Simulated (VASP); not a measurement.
**NiS: equation of state with PBEsol**

The system is NiS.

```xyz
4
Lattice="3.4250 0.0000 0.0000 -1.7125 2.9661 0.0000 0.0000 0.0000 5.3400" Properties=species:S:1:pos:R:3 pbc="T T T"
Ni    0.0000    0.0000    2.6700
Ni    0.0000    0.0000    0.0000
S     1.7125    0.9887    4.0050
S     0.0000    1.9774    1.3350
```

```json
{
  "Program": "VASP 6.6.1",
  "Task": "equation of state",
  "Functional": "PBEsol",
  "Potentials or basis": "VASP PAW PBE potentials, release 64 (Ni, S)",
  "Cutoff": "520 eV",
  "k mesh": "9 × 9 × 5",
  "Occupations": "fermi-dirac, width 0.05 eV",
  "Spin": "collinear spin, ferromagnetic start",
  "Starting moments": "[1.0, 1.0, 0.0, 0.0] μB"
}
```

```json
{
 "Equilibrium volume": "12.77 Å³/atom (rough: see the caveat)",
 "Bulk modulus at fixed shape and positions": "158 GPa (rough)"
}
```

Energy against volume, from the lowest point:
```tsv
volume (Å³/atom)	energy (meV/atom)
12.749	0.00
13.020	2.23
13.291	9.55
13.562	21.38
13.834	37.20
14.105	56.57
14.376	79.07
```

All runs of the series together: 12 min on 1 thread of Intel(R) Xeon(R) Platinum 8488C (Sapphire Rapids) (shared host).

Caveat: the minimum lies near or beyond the end of the volumes run; the cell was scaled at fixed shape and fractional positions, which overstates the stiffness of a crystal with free parameters, most of all of layers and chains; the PAW data sets were made with another functional, which shifts forces and pressure a little.
